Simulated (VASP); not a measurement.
# Na3In (Fm-3m) in VASP: a series of runs, part 2 of 2

VASP 6.6.1. Earlier steps stand in the parts before.

## 5. Single point, r2SCAN

Contents of POSCAR:

```
Na3In
1.0
    0.0000000000      3.8904590000      3.8904590000
    3.8904590000      0.0000000000      3.8904590000
    3.8904590000      3.8904590000      0.0000000000
Na In
3 1
Direct
    0.2500000000      0.2500000000      0.2500000000
    0.7500000000      0.7500000000      0.7500000000
    0.5000000000      0.5000000000      0.5000000000
    0.0000000000      0.0000000000      0.0000000000
```

Contents of INCAR.step1:

```
ALGO     = Normal         # electronic algorithm
EDIFF    = 1E-4           # SCF threshold, eV
ENCUT    = 520            # plane-wave cutoff, eV
GGA      = PE             # functional
ISMEAR   = 0              # smearing method
LASPH    = T              # aspherical terms in the spheres
LCHARG   = F              # write CHGCAR
LREAL    = F              # projectors in reciprocal space
LWAVE    = T              # write WAVECAR
NBANDS   = 25             # bands
NELM     = 100            # most SCF steps
PREC     = Accurate       # precision mode
SIGMA    = 0.1            # smearing width, eV
```

Contents of INCAR.step2:

```
ALGO     = Normal         # electronic algorithm
EDIFF    = 1E-6           # SCF threshold, eV
ENCUT    = 520            # plane-wave cutoff, eV
ISIF     = 2              # what is computed and relaxed
ISMEAR   = 0              # smearing method
ISTART   = 1            
LASPH    = T              # aspherical terms in the spheres
LCHARG   = F              # write CHGCAR
LMIXTAU  = T            
LREAL    = F              # projectors in reciprocal space
LWAVE    = F              # write WAVECAR
METAGGA  = R2SCAN         # meta-GGA
NBANDS   = 25             # bands
NELM     = 100            # most SCF steps
PREC     = Accurate       # precision mode
SIGMA    = 0.1            # smearing width, eV
```

Contents of KPOINTS:

```
k-points
0
Gamma
  5 5 5
```

Potentials or basis: VASP PAW PBE potentials, release 64 (Na_pv, In_d).

Started as:

```sh
cat potpaw_PBE.64/Na_pv/POTCAR potpaw_PBE.64/In_d/POTCAR > POTCAR
cp INCAR.step1 INCAR
mpirun -np 1 vasp_std > vasp.out
cp INCAR.step2 INCAR
mpirun -np 1 vasp_std > vasp.out
```

OUTCAR:

```text
EDIFF = 1E-6
   ENCUT = 520
   ISIF = 2
   ISMEAR = 0
   ISTART = 1
   LASPH = T
   LREAL = F
   METAGGA = R2SCAN
   NELM = 100
   PREC = Accurate

 ion  position               nearest neighbor table
   1  0.250  0.250  0.250-   4 3.37   4 3.37   4 3.37   4 3.37
   2  0.750  0.750  0.750-   4 3.37   4 3.37   4 3.37   4 3.37
   3  0.500  0.500  0.500-
   4  0.000  0.000  0.000-   2 3.37   2 3.37   2 3.37   1 3.37   2 3.37   1 3.37   1 3.37   1 3.37

  LATTYP: Found a face centered cubic cell.
 ALAT       =     7.7809180000

  Lattice vectors:

 A1 = (   0.0000000000,   3.8904590000,   3.8904590000)
 A2 = (   3.8904590000,   0.0000000000,   3.8904590000)
 A3 = (   3.8904590000,   3.8904590000,   0.0000000000)

Analysis of symmetry for initial positions (statically):
=====================================================================
 Subroutine PRICEL returns:
 Original cell was already a primitive cell.

 Routine SETGRP: Setting up the symmetry group for a
 face centered cubic supercell.

 Subroutine GETGRP returns: Found 48 space group operations
 (whereof 48 operations were pure point group operations)
 out of a pool of 48 trial point group operations.

The static configuration has the point symmetry O_h .

Analysis of symmetry for dynamics (positions and initial velocities):
=====================================================================
 Subroutine PRICEL returns:
 Original cell was already a primitive cell.

 Routine SETGRP: Setting up the symmetry group for a
 face centered cubic supercell.

 Subroutine GETGRP returns: Found 48 space group operations
 (whereof 48 operations were pure point group operations)
 out of a pool of 48 trial point group operations.

[... 102 lines left out ...]
   EMIN   =  10.00;   EMAX   =-10.00  energy-range for DOS
   EFERMI =   0.00;   METHOD = LEGACY
   ISMEAR =     0;   SIGMA  =   0.10  broadening in eV -4-tet -1-fermi 0-gaus
   EFERMI_NEDOS =   21; number of points for ismear=-14 and -15
   IALGO  =     38    algorithm
   IMIX   =      4    mixing-type and parameters
     AMIX     =   0.40;   BMIX     =  1.00
     AMIX_MAG =   1.60;   BMIX_MAG =  1.00
  volume/ion in A,a.u.               =      29.44       198.69
  Fermi-wavevector in a.u.,A,eV,Ry     =   1.081991  2.044666 15.928401  1.170704
  Thomas-Fermi vector in A             =   2.218021
   LORBIT       =      0    0 simple, 1 ext, 2 COOP (PROOUT), +10 PAW based schemes
   METAGGA = R2SCAN    functional components
   LHFCALC =     F    Hartree Fock is set to
   AEXX    =    0.0000 exact exchange contribution
   IVDW    =     0    specifies the selected vdW correction
   LEPSILON=     F    determine dielectric tensor
   LRPA    =     F    only Hartree local field effects (RPA)
 non-spin polarized calculation
 Gauss-broadening in eV      SIGMA  =   0.10
  energy-cutoff  :      520.00
  volume of cell :      117.77
 maximum number of plane-waves:      3188
 NGX is ok and might be reduce to    42
   NGX = 21   NGY = 21   NGZ = 21

 number of electron      34.0000037 magnetization

 Free energy of the ion-electron system (eV)
  ---------------------------------------------------
  ext. energy  EPLUGINS =         0.00000000
  ---------------------------------------------------
  free energy    TOTEN  =       -33.63296853 eV

  energy without entropy =      -33.61445820  energy(sigma->0) =      -33.62371336

 E-fermi :   1.9473     XC(G=0):  -8.3007

 val. band max:        1.9449995086   @ k =   0.4000   0.2000   0.0000
 cond. band min:       2.2602411098   @ k =   0.4000   0.2000   0.0000
 fundamental gap:      0.3152416012
 Fermi energy:         1.9472508270

 k-point     1 :       0.0000    0.0000    0.0000
  band No.  band energies     occupation
      1     -23.9066      2.00000
      2     -23.9061      2.00000
      3     -23.9061      2.00000
      4     -23.4408      2.00000
      5     -23.4403      2.00000
      6     -23.4403      2.00000
[... 269 lines left out ...]
     24       8.7282      0.00000
     25      10.2307      0.00000

------------------------ aborting loop because EDIFF is reached ----------------------------------------

  FORCE on cell =-STRESS in cart. coord.  units (eV):
  Direction    XX          YY          ZZ          XY          YZ          ZX
  --------------------------------------------------------------------------------------
  -------------------------------------------------------------------------------------
  Total       -0.0556382     -0.0556382     -0.0556382     -0.0000000     -0.0000000     -0.0000000
  in kB       -0.7569215     -0.7569215     -0.7569215     -0.0000000     -0.0000000     -0.0000000
  external PRESSURE =      -0.7569215 kB  Pullay stress =       0.0000000 kB

 VOLUME and BASIS-vectors are now :
 -----------------------------------------------------------------------------
  energy-cutoff  :      520.00
  volume of cell :      117.77
      direct lattice vectors                 reciprocal lattice vectors
     0.000000000  3.890459000  3.890459000    -0.128519540  0.128519540  0.128519540
     3.890459000  0.000000000  3.890459000     0.128519540 -0.128519540  0.128519540
     3.890459000  3.890459000  0.000000000     0.128519540  0.128519540 -0.128519540

 POSITION                                       TOTAL-FORCE (eV/Angst)
 -----------------------------------------------------------------------------------
      1.94523      1.94523      1.94523         0.000000     -0.000000     -0.000000
      5.83569      5.83569      5.83569        -0.000000      0.000000      0.000000
      3.89046      3.89046      3.89046         0.000000      0.000000      0.000000
      0.00000      0.00000      0.00000         0.000000      0.000000      0.000000
 -----------------------------------------------------------------------------------
    total drift:                               -0.000000     -0.000000      0.000000

  FREE ENERGIE OF THE ION-ELECTRON SYSTEM (eV)
  ---------------------------------------------------
  free  energy   TOTEN  =       -33.6329685270 eV

  energy  without entropy=      -33.6144582011  energy(sigma->0) =      -33.62371336
```

OSZICAR.step1:

```text
N       E                     dE             d eps       ncg     rms          rms(c)
DAV:   1     0.309694209552E+03    0.30969E+03   -0.17447E+04   500   0.152E+03
DAV:   2     0.152781317274E+02   -0.29442E+03   -0.29010E+03   500   0.413E+02
DAV:   3    -0.616218527086E+01   -0.21440E+02   -0.21312E+02   624   0.134E+02
DAV:   4    -0.677103428855E+01   -0.60885E+00   -0.60830E+00   540   0.243E+01
DAV:   5    -0.680096178594E+01   -0.29927E-01   -0.29926E-01   754   0.473E+00    0.166E+00
DAV:   6    -0.676620206228E+01    0.34760E-01   -0.38874E-02   650   0.316E+00    0.889E-01
DAV:   7    -0.675099573567E+01    0.15206E-01   -0.39821E-02   602   0.205E+00    0.222E-01
DAV:   8    -0.675114690564E+01   -0.15117E-03   -0.48630E-03   594   0.720E-01    0.639E-02
DAV:   9    -0.675114030315E+01    0.66025E-05   -0.45070E-04   535   0.209E-01
   1 F= -.67511403E+01 E0= -.67415882E+01  d E =-.191043E-01
```

Wall time 5.6 min (1 thread of AMD EPYC 7R13, shared host); peak memory 0.26 GiB.

What came out:

```
Free energy            : -33.6330 eV
Pressure               : -0.1 GPa
Band gap on the k mesh : zero (bands 17 and 18 overlap by 1.65 eV)
```

Levels at points of the mesh, in eV from the Fermi level:
```csv
k point,band 14,band 15,band 16,band 17,band 18,band 19,band 20,band 21
"(0.00, 0.00, 0.00)",-14.68,-6.05,1.26,1.26,1.26,1.89,3.76,3.76
```

Caveat: the PAW data sets were made with another functional, which shifts forces and pressure a little; spin-orbit coupling is left out, which moves the levels of the heavy elements.

## 6. The runs side by side

```tsv
smearing	gap on the mesh (eV)	pressure (GPa)
gaussian 0.5 eV	none	0.0
gaussian 0.3 eV	none	-0.1
gaussian 0.2 eV	none	-0.1
gaussian 0.1 eV	none	-0.1
```

Alike in all rows: task single point; level r2SCAN; potentials or basis VASP PAW PBE potentials, release 64 (Na_pv, In_d); no spin polarisation; cell as given; k mesh 5 × 5 × 5; cutoff (eV) 520.

Caveats: the PAW data sets were made with another functional, which shifts forces and pressure a little; spin-orbit coupling is left out, which moves the levels of the heavy elements; so wide a smearing shifts energies and pressures (at least some runs).

Absolute energies hang on the potentials; compare differences alone.
